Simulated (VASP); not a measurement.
# A VASP study of ZrSi2W (PBEsol + D3): structure first, properties next, part 2 of 6

Wanted: the relaxed cell of ZrSi2W and its properties. The cell is invented: it takes the structure of a Materials Project entry for ZrWC2 (space group 166 there), with some of its atoms replaced by other elements, volume scaled by an estimate. It may not be a known or stable phase.

VASP 6.6.1, plane waves and PAW; the level of theory is named at each step.

Still holding for the runs below: The k-mesh is coarse for a metal.

So far. Step 2 (Rough relaxation of the start cell): It ends with a largest force of 0.013 eV/Å and a pressure of 0.01 GPa.

The structure was built from a prototype and need not be the compound's stable phase.

## 3. Relaxing cell and atoms (PBEsol + D3)

Level of this step: PBEsol with D3; plane waves and PAW (W, Zr_sv, Si); invented cell (VASP).

Properties are meant for the cell that this level of theory prefers, so cell and atoms are relaxed first (ISIF = 3) until forces and stress are small; EDIFFG sets the threshold.

File INCAR:

```
SYSTEM = ZrSi2W
PREC = Accurate
ENCUT = 400
EDIFF = 1E-06
NELM = 100
ISMEAR = -1
SIGMA = 0.05
LREAL = .FALSE.
ALGO = Normal
GGA = PS
IVDW = 11
NBANDS = 19
LORBIT = 11
LWAVE = .FALSE.
LCHARG = .FALSE.
KPAR = 2
IBRION = 2
NSW = 60
ISIF = 3
EDIFFG = -0.01
```

File POSCAR:

```
ZrSi2W
1.0
    1.8127429710      1.0465874517      5.8749781447
   -1.8127429710      1.0465874517      5.8749781447
    0.0000000000     -2.0931760151      5.8749781533
W Zr Si
1 1 2
Direct
    0.5000000000      0.5000000000      0.5000000000
    0.0000000000      0.0000000000      0.0000000000
    0.2426550129      0.2426550129      0.2426550130
    0.7573449871      0.7573449871      0.7573449870
```

File KPOINTS:

```
Automatic mesh
0
Gamma
7 7 7
0 0 0
```

Potentials, in the order of the species: W, Zr_sv and Si (PBE family, release 64).

On the command line:

```bash
mpirun -np 2 vasp_std
```

What it wrote:

```text
[banner, memory and clock lines left out]
running    2 mpi-ranks, on    1 nodes
 distrk:  each k-point on    1 cores,    2 groups
 distr:  one band on    1 cores,    1 groups

 POSCAR found type information on POSCAR W ZrSi
 POSCAR found :  3 types and       4 ions
 [... a notice as in an earlier step ...]

 LDA part: xc-table for (Slater+PW92), standard interpolation
 POSCAR, INCAR and KPOINTS ok, starting setup
 FFT: planning ... GRIDC
 FFT: planning ... GRID_SOFT
 FFT: planning ... GRID
 WAVECAR not read
 entering main loop
       N       E                     dE             d eps       ncg     rms          rms(c)
DAV:   1     0.113422162868E+03    0.11342E+03   -0.10943E+04  1672   0.104E+03
DAV:   2    -0.298736164535E+02   -0.14330E+03   -0.14014E+03  2056   0.273E+02
DAV:   3    -0.373069714967E+02   -0.74334E+01   -0.72878E+01  2951   0.514E+01
DAV:   4    -0.374416482984E+02   -0.13468E+00   -0.13380E+00  2247   0.636E+00
DAV:   5    -0.374446135263E+02   -0.29652E-02   -0.29603E-02  2670   0.864E-01    0.283E+01
DAV:   6    -0.352961355676E+02    0.21485E+01   -0.96630E+00  2183   0.149E+01    0.979E+00
DAV:   7    -0.353709369065E+02   -0.74801E-01   -0.47820E+00  2369   0.917E+00    0.650E+00
DAV:   8    -0.350702490338E+02    0.30069E+00   -0.17283E+00  2284   0.537E+00    0.260E+00
DAV:   9    -0.350666338043E+02    0.36152E-02   -0.59387E-02  2030   0.160E+00    0.471E-01
DAV:  10    -0.350666225625E+02    0.11242E-04   -0.21277E-03  2375   0.278E-01    0.280E-01
DAV:  11    -0.350665809926E+02    0.41570E-04   -0.43216E-04  2321   0.107E-01    0.248E-02
DAV:  12    -0.350665782892E+02    0.27033E-05   -0.35036E-05  2253   0.346E-02    0.855E-03
DAV:  13    -0.350665774658E+02    0.82346E-06   -0.36732E-06  1723   0.124E-02
   1 F= -.36204966E+02 E0= -.36198169E+02  d E =-.362050E+02
 curvature:   0.00 expect dE= 0.000E+00 dE for cont linesearch  0.000E+00
 trial: gam= 0.00000 g(F)=  0.101E-02 g(S)=  0.606E-03 ort = 0.000E+00 (trialstep = 0.100E+01)
 search vector abs. value=  0.161E-02
 bond charge predicted
       N       E                     dE             d eps       ncg     rms          rms(c)
DAV:   1    -0.350742317772E+02   -0.76535E-02   -0.88783E-02  1741   0.233E+00    0.543E-01
DAV:   2    -0.350726107223E+02    0.16211E-02   -0.74502E-03  1956   0.652E-01    0.177E-01
DAV:   3    -0.350724090504E+02    0.20167E-03   -0.32314E-03  2543   0.315E-01    0.649E-02
DAV:   4    -0.350722721072E+02    0.13694E-03   -0.10339E-03  2246   0.145E-01    0.461E-02
DAV:   5    -0.350722879266E+02   -0.15819E-04   -0.68706E-05  2501   0.444E-02    0.152E-02
DAV:   6    -0.350722954975E+02   -0.75709E-05   -0.26982E-05  2634   0.288E-02    0.161E-02
DAV:   7    -0.350722964741E+02   -0.97665E-06   -0.36323E-06  2227   0.114E-02
   2 F= -.36205805E+02 E0= -.36198837E+02  d E =-.839326E-03
[...]
3 F= -.36205808E+02 E0= -.36198830E+02  d E =-.841744E-03
[...]
4 F= -.36206190E+02 E0= -.36199037E+02  d E =-.382625E-03
[...]
5 F= -.36206212E+02 E0= -.36199090E+02  d E =-.403916E-03
[...]
6 F= -.36206211E+02 E0= -.36199092E+02  d E =-.403615E-03
[...]
7 F= -.36206264E+02 E0= -.36199100E+02  d E =-.524461E-04
 trial-energy change:   -0.000052  1 .order   -0.000053   -0.000065   -0.000040
 step:   2.1618(harm=  2.1618)  dis= 0.00006  next Energy=   -36.206296 (dE=-0.842E-04)
 bond charge predicted
       N       E                     dE             d eps       ncg     rms          rms(c)
DAV:   1    -0.350710978898E+02   -0.34434E-03   -0.11524E-02  1672   0.817E-01    0.677E-02
DAV:   2    -0.350710127335E+02    0.85156E-04   -0.29512E-04  1987   0.115E-01    0.357E-02
DAV:   3    -0.350709840296E+02    0.28704E-04   -0.11732E-04  2106   0.666E-02    0.151E-02
DAV:   4    -0.350709798438E+02    0.41859E-05   -0.29719E-05  2221   0.262E-02    0.674E-03
DAV:   5    -0.350709796543E+02    0.18950E-06   -0.16409E-06  1343   0.852E-03
   8 F= -.36206290E+02 E0= -.36199052E+02  d E =-.790402E-04
 curvature:  -1.28 expect dE=-0.173E-04 dE for cont linesearch -0.146E-06
 trial: gam= 0.26143 g(F)=  0.114E-06 g(S)=  0.134E-04 ort =-0.324E-05 (trialstep = 0.110E+01)
 search vector abs. value=  0.181E-04
 reached required accuracy - stopping structural energy minimisation
```

Wall time 4.9 min (2 MPI ranks of AMD EPYC 7R43, shared host); peak memory 0.52 GiB; 9.8 min of CPU time.

From OUTCAR (step 3):

```text
  LATTYP: Found a trigonal (rhomboedric) cell.
 ALAT       =     6.2367259499
 COS(alpha) =     0.8310379285

The static configuration has the point symmetry D_3d.

 Found     44 irreducible k-points:

   k-points           NKPTS =     44   k-points in BZ     NKDIM =     44   number of bands    NBANDS=     19

   dimension x,y,z NGX =    42 NGY =   42 NGZ =   42
   dimension x,y,z NGXF=    84 NGYF=   84 NGZF=   84

   ENCUT  =  400.0 eV  29.40 Ry    5.42 a.u.  10.17 10.17 10.17*2*pi/ulx,y,z

   NELECT =      26.0000    total number of electrons

 Edisp (eV)   -1.13551

 E-fermi :   9.0087

 k-point     1 :       0.0000    0.0000    0.0000
  band No.  band energies     occupation
    ...
     10       7.5794      2.00000
     11       7.5794      2.00000
     12       7.9335      2.00000
     13       8.7922      1.97403
     14       8.7922      1.97403
     15      11.0301      0.00000
     16      11.0301      0.00000
     17      11.4566      0.00000
     18      11.4566      0.00000
     19      11.7338      0.00000

 k-point     2 :       0.1429    0.0000    0.0000
  band No.  band energies     occupation
    ...
     10       7.0207      2.00000
     11       7.4080      2.00000
     12       7.6618      2.00000
     13       8.1596      2.00000
     14       8.9155      1.73148
     15      10.6366      0.00000
     16      10.7182      0.00000
     17      11.4095      0.00000
     18      11.6531      0.00000
     19      12.1999      0.00000

 Edisp (eV)   -1.13531

  Total      -0.01951    -0.01951    -0.01871     0.00000     0.00000     0.00000
  in kB      -0.46611    -0.46611    -0.44700     0.00000     0.00000     0.00000
  external pressure =       -0.46 kB  Pullay stress =        0.00 kB

  energy-cutoff  :      400.00
  volume of cell :       67.05
      direct lattice vectors                 reciprocal lattice vectors
     1.818259166  1.049772230  5.854188980     0.274988302  0.158764543  0.056939295
    -1.818259166  1.049772230  5.854188980    -0.274988302  0.158764543  0.056939295
     0.000000000 -2.099545571  5.854188988     0.000000000 -0.317529085  0.056939265

 POSITION                                       TOTAL-FORCE (eV/Angst)
 -----------------------------------------------------------------------------------
      0.00000     -0.00000      8.78128         0.000000      0.000000      0.000000
      0.00000     -0.00000      0.00000        -0.000000      0.000000     -0.000000
      0.00000     -0.00000      4.25265         0.000000     -0.000000      0.001089
      0.00000     -0.00000     13.30992         0.000000      0.000000     -0.001089
 -----------------------------------------------------------------------------------
    total drift:                                0.000000      0.000000     -0.000000

  FREE ENERGIE OF THE ION-ELECTRON SYSTEM (eV)
  ---------------------------------------------------
  free  energy   TOTEN  =       -36.2062903636 eV

  energy  without entropy=      -36.1918129207  energy(sigma->0) =      -36.19905164

 total charge
# of ion       s       p       d       tot
------------------------------------------
    1        0.588   0.565   4.330   5.483
    2        2.154   5.980   1.771   9.904
    3        0.789   0.986   0.000   1.775
    4        0.789   0.986   0.000   1.775
--------------------------------------------------
tot          4.319   8.517   6.101  18.937

[... 2 parts as in an earlier step ...]

[... 7 further parts left out ...]
```

CONTCAR:

```
ZrSi2W
   1.00000000000000
     1.8182591658406440    1.0497722300587971    5.8541889799056852
    -1.8182591658406440    1.0497722300587971    5.8541889799056852
     0.0000000000000000   -2.0995455714005744    5.8541889877971824
  W               Zr              Si
     1     1     2
Direct
     0.5000000000000000    0.5000000000000000    0.5000000000000000
     0.0000000000000000    0.0000000000000000    0.0000000000000000
     0.2421426577355457    0.2421426577355457    0.2421426578357459
     0.7578573422644543    0.7578573422644543    0.7578573421642540
```

The steps of the relaxation:

```csv
step,energy less that of the first step (eV),largest force (eV/Å),pressure (GPa),volume (Å³)
1,0.0000,0.1021,0.26,66.88
2,-0.0008,0.0491,-0.33,67.14
3,-0.0008,0.0456,-0.35,67.15
4,-0.0012,0.0259,0.11,66.99
5,-0.0012,0.0124,0.04,67.02
6,-0.0012,0.0103,0.02,67.03
7,-0.0013,0.0074,-0.01,67.03
8,-0.0013,0.0011,-0.05,67.05
```

```csv
"conventional cell, symmetrised",before,after,change
a (Å),3.625,3.637,+0.3 %
b (Å),3.625,3.637,+0.3 %
c (Å),17.625,17.563,-0.4 %
volume (Å³/atom),16.72,16.76,+0.3 %
```

The relaxed structure:

```
W Zr Si
1.0
     1.81826    1.04977    5.85419
    -1.81826    1.04977    5.85419
     0.00000   -2.09955    5.85419
W Zr Si
1 1 2
Direct
  0.50000 0.50000 0.50000
  0.00000 0.00000 0.00000
  0.24214 0.24214 0.24214
  0.75786 0.75786 0.75786
```

Numbers from this step:

| Quantity | Value |
| --- | --- |
| irreducible k-points | 44 |
| free energy (TOTEN) | -36.21 eV |
| energy at zero smearing | -36.20 eV |
| Fermi energy | 9.009 eV |
| pressure | -0.04597 GPa |
| SCF cycles over all ionic steps | 48 |

It ends with a largest force of 0.001 eV/Å and a pressure of -0.05 GPa.

## 4. Density, ELF and potential (PBEsol + D3)

A single point on the relaxed cell gives a clean self-consistent state, with density, ELF and potential written out.

INCAR: that of step 3 with these lines changed.

```diff
@@ -14,7 +14,5 @@
 LWAVE = .FALSE.
-LCHARG = .FALSE.
-KPAR = 2
-IBRION = 2
-NSW = 60
-ISIF = 3
-EDIFFG = -0.01
+LCHARG = .TRUE.
+ISIF = 2
+LELF = .TRUE.
+LVHAR = .TRUE.
```

File POSCAR:

```
ZrSi2W
1.0
    1.8182591658      1.0497722301      5.8541889799
   -1.8182591658      1.0497722301      5.8541889799
    0.0000000000     -2.0995455714      5.8541889878
W Zr Si
1 1 2
Direct
    0.5000000000      0.5000000000      0.5000000000
    0.0000000000      0.0000000000      0.0000000000
    0.2421426577      0.2421426577      0.2421426578
    0.7578573423      0.7578573423      0.7578573422
```

KPOINTS is that of step 3.

On the command line:

```bash
mpirun -np 2 vasp_std
```

What it wrote:

```text
[banner, memory and clock lines left out]
running    2 mpi-ranks, on    1 nodes
 distrk:  each k-point on    2 cores,    1 groups
 distr:  one band on    1 cores,    2 groups

 POSCAR found type information on POSCAR W ZrSi
 POSCAR found :  3 types and       4 ions
 [... a notice as in an earlier step ...]

 LDA part: xc-table for (Slater+PW92), standard interpolation
|                                                                             |
|           W    W    AA    RRRRR   N    N  II  N    N   GGGG   !!!           |
|           W    W   A  A   R    R  NN   N  II  NN   N  G    G  !!!           |
|           W    W  A    A  R    R  N N  N  II  N N  N  G       !!!           |
|           W WW W  AAAAAA  RRRRR   N  N N  II  N  N N  G  GGG   !            |
|           WW  WW  A    A  R   R   N   NN  II  N   NN  G    G                |
|           W    W  A    A  R    R  N    N  II  N    N   GGGG   !!!           |
|                                                                             |
|     The number of bands has been changed from the values supplied in        |
|     The orbitals not found in the WAVECAR file will be initialized with     |
|     random numbers, which is usually adequate. For correlated               |
|     calculations, however, you should redo the groundstate calculation.     |
|     I found NBANDS = 19. Now, NBANDS = 20.                                  |
|                                                                             |

 POSCAR, INCAR and KPOINTS ok, starting setup
 FFT: planning ... GRIDC
 FFT: planning ... GRID_SOFT
 FFT: planning ... GRID
 WAVECAR not read
 entering main loop
       N       E                     dE             d eps       ncg     rms          rms(c)
DAV:   1     0.110713934383E+03    0.11071E+03   -0.10846E+04  1760   0.987E+02
DAV:   2    -0.301257002125E+02   -0.14084E+03   -0.13684E+03  2140   0.263E+02
DAV:   3    -0.372848294166E+02   -0.71591E+01   -0.70086E+01  2920   0.488E+01
DAV:   4    -0.374378930091E+02   -0.15306E+00   -0.15239E+00  2356   0.670E+00
DAV:   5    -0.374420246908E+02   -0.41317E-02   -0.41305E-02  2596   0.997E-01    0.281E+01
DAV:   6    -0.352865057176E+02    0.21555E+01   -0.88342E+00  2228   0.140E+01    0.972E+00
DAV:   7    -0.353492464961E+02   -0.62741E-01   -0.39484E+00  2500   0.833E+00    0.637E+00
DAV:   8    -0.350753376144E+02    0.27391E+00   -0.14918E+00  2368   0.491E+00    0.262E+00
DAV:   9    -0.350711553390E+02    0.41823E-02   -0.53526E-02  2064   0.149E+00    0.469E-01
DAV:  10    -0.350711247083E+02    0.30631E-04   -0.14837E-03  2512   0.238E-01    0.272E-01
DAV:  11    -0.350710873808E+02    0.37328E-04   -0.33317E-04  2480   0.903E-02    0.172E-02
DAV:  12    -0.350710842577E+02    0.31231E-05   -0.29422E-05  2280   0.316E-02    0.731E-03
DAV:  13    -0.350710833624E+02    0.89531E-06   -0.32814E-06  1704   0.110E-02
   1 F= -.36206394E+02 E0= -.36199154E+02  d E =-.144799E-01
```

It took 72 s on 2 MPI ranks; peak memory 0.36 GiB.

Parts of OUTCAR (step 4):

```text
  LATTYP: Found a trigonal (rhomboedric) cell.
 ALAT       =     6.2192939102
 COS(alpha) =     0.8290537819

The static configuration has the point symmetry D_3d.

 Found     44 irreducible k-points:

   k-points           NKPTS =     44   k-points in BZ     NKDIM =     44   number of bands    NBANDS=     20

   ENCUT  =  400.0 eV  29.40 Ry    5.42 a.u.  10.14 10.14 10.14*2*pi/ulx,y,z

   NELECT =      26.0000    total number of electrons

 E-fermi :   9.0087

 k-point     1 :       0.0000    0.0000    0.0000
  band No.  band energies     occupation
    ...
     10       7.5794      2.00000
     11       7.5794      2.00000
     12       7.9336      2.00000
     13       8.7923      1.97397
     14       8.7923      1.97397
     15      11.0302      0.00000
     16      11.0302      0.00000
     17      11.4566      0.00000
     18      11.4566      0.00000
     19      11.7337      0.00000
    ...

 k-point     2 :       0.1429    0.0000    0.0000
  band No.  band energies     occupation
    ...
     10       7.0207      2.00000
     11       7.4080      2.00000
     12       7.6618      2.00000
     13       8.1597      2.00000
     14       8.9156      1.73122
     15      10.6366      0.00000
     16      10.7183      0.00000
     17      11.4096      0.00000
     18      11.6530      0.00000
     19      12.1998      0.00000
    ...

 Edisp (eV)   -1.13531

  Total      -0.01820    -0.01820    -0.01873     0.00000     0.00000     0.00000
  in kB      -0.43481    -0.43481    -0.44747     0.00000     0.00000     0.00000
  external pressure =       -0.44 kB  Pullay stress =        0.00 kB

 POSITION                                       TOTAL-FORCE (eV/Angst)
 -----------------------------------------------------------------------------------
      0.00000     -0.00000      8.78128         0.000000      0.000000      0.000000
      0.00000      0.00000      0.00000         0.000000      0.000000      0.000000
      0.00000     -0.00000      4.25265         0.000000     -0.000000      0.000840
      0.00000     -0.00000     13.30992         0.000000      0.000000     -0.000840
 -----------------------------------------------------------------------------------
    total drift:                               -0.000000     -0.000000     -0.000000

  FREE ENERGIE OF THE ION-ELECTRON SYSTEM (eV)
  ---------------------------------------------------
  free  energy   TOTEN  =       -36.2063940717 eV

  energy  without entropy=      -36.1919141790  energy(sigma->0) =      -36.19915413

 total charge
# of ion       s       p       d       tot
------------------------------------------
    1        0.588   0.565   4.330   5.483
    2        2.154   5.980   1.770   9.904
    3        0.789   0.986   0.000   1.775
    4        0.789   0.986   0.000   1.775
--------------------------------------------------
tot          4.319   8.517   6.101  18.937

[... 3 parts as in an earlier step ...]

[... 7 further parts left out ...]
```

This step gave:

```
SCF cycles : 13
bands      : 20
pressure   : -0.04390 GPa
```

Valence electrons inside each PAW sphere by angular momentum. Sphere charges, by row:

```csv
atom,s (e),p (e),d (e),tot (e)
W1,0.588,0.565,4.33,5.483
Zr2,2.154,5.98,1.77,9.904
Si3,0.789,0.986,0,1.775
Si4,0.789,0.986,0,1.775
```

Valence density in the ac plane of the conventional cell at fractional y = 0.000, with atoms of W and Zr and Si within 0.2 Å of it. It is the smooth field of the valence electrons, not physical close to the nuclei.

Ten steps, logarithmic in the rise over the least value, from '_' (0.0 e/Å³) to '@' (4.7 e/Å³), each cell a mean:
```
@@@@%%**==----------++**%%@@
============================
::::----======++======----::
--------==============------
============================
__--==++====------====++==::
==========--------==========
====------==========----====
::::------==========----::::
--------============--------
============================
****++++==============++++**
++++++++==============++++++
============================
::--------==========------::
::--------====++====------::
============================
--========--------==========
::--==++====----======++==--
============================
--------======++======------
::::----==============----::
**++++==================++**
@@@@%%**==--------==++##@@@@
```
Columns run along a (3.6 Å), rows up along c (17.6 Å), edges of the conventional cell, whose origin can differ from the input's. Atoms in or near the plane, at fractional coordinates: W at (0.00, 0.50), Zr at (0.00, 0.00), Si at (0.00, 0.24), Si at (0.00, 0.76).

Electrostatic potential energy in the ac plane of the conventional cell at fractional y = 0.000, with atoms of W and Zr and Si within 0.2 Å of it. With pseudopotentials it is smooth inside the atoms' cores, unlike the true potential.

Ten even steps from '_' (-67 eV) to '@' (3 eV), each cell a mean:
```
....--**%%@@@@@@@@@@##++::..
##%%%%@@@@@@@@@@@@@@@@@@%%%%
@@@@@@@@@@@@%%%%%%@@@@@@@@@@
@@@@@@@@@@%%%%%%%%%%@@@@@@@@
**##%%@@@@%%%%%%%%@@@@%%%%##
____--##%%@@@@@@@@@@%%**..__
--==**%%@@@@@@@@@@@@%%%%++--
@@@@@@@@@@%%%%%%%%@@@@@@@@@@
@@@@@@@@@@%%%%%%%%@@@@@@@@@@
@@@@@@@@@@@@%%%%@@@@@@@@@@@@
##%%%%@@@@@@@@@@@@@@@@%%%%%%
++++**##%%@@@@@@@@@@%%**++++
++++**##%%@@@@@@@@@@%%##**++
%%%%@@@@@@@@@@%%@@@@@@@@%%%%
@@@@@@@@@@@@%%%%@@@@@@@@@@@@
@@@@@@@@@@%%%%%%%%@@@@@@@@@@
@@@@@@@@@@%%%%%%%%@@@@@@@@@@
..::++%%@@@@@@@@@@@@%%##--..
__..==##@@@@@@@@@@@@%%**::__
%%%%@@@@@@%%%%%%%%%%@@@@%%%%
@@@@@@@@@@%%%%%%%%%%@@@@@@@@
@@@@@@@@@@@@%%%%%%@@@@@@@@@@
**####%%@@@@@@@@@@@@@@%%##**
____::++%%@@@@@@@@@@##==..__
```
Columns run along a (3.6 Å; values clipped at the 3rd and 97th percentile), rows up along c (17.6 Å), edges of the conventional cell, whose origin can differ from the input's. Atoms in or near the plane, at fractional coordinates: W at (0.00, 0.50), Zr at (0.00, 0.00), Si at (0.00, 0.24), Si at (0.00, 0.76).

ELF in the ac plane of the conventional cell at fractional y = 0.000, with atoms of W and Zr and Si within 0.2 Å of it. It is the smooth field of the valence electrons, not physical close to the nuclei.

Ten even steps from '0' (0.01) to '9' (0.77), each cell a mean:
```
99852355423699
22235789875322
11357888886421
33444444444433
67876422346777
13799755689852
77887422357987
88642112123578
33222233322223
33456777776543
12357888886532
00123566643100
00134677653210
22467888887532
23445566655433
43321223222234
99853211124689
56897533468875
24798654579863
66765322245776
22344555554432
11357899987421
44334688764334
99962245323799
```
Columns run along a (3.6 Å), rows up along c (17.6 Å), edges of the conventional cell, whose origin can differ from the input's. Atoms in or near the plane, at fractional coordinates: W at (0.00, 0.50), Zr at (0.00, 0.00), Si at (0.00, 0.24), Si at (0.00, 0.76).

In this run the pressure is -0.04 GPa, small enough to go on; single stress components reach 0.04 GPa.

[end of part 2 of 6]

[Lines on the potential files, build, host, timing and source positions are cut from VASP's logs without a mark.]

[Logs are printed without paths, hosts, clocks, repeated set-up lines and the standing remarks that a program may print on its own settings, such as how far it seeks lower states.]

[Hosts, paths, dates, database ids (printed as entryN), source tags and the programs' standing remarks are cut or masked in the printed files.]

[A measured line is paired with the nearest computed mode of its activity, which favours agreement.]

[In band tables of VASP the shares of atoms and orbitals are scaled to a sum of 1 inside the atoms' spheres.]
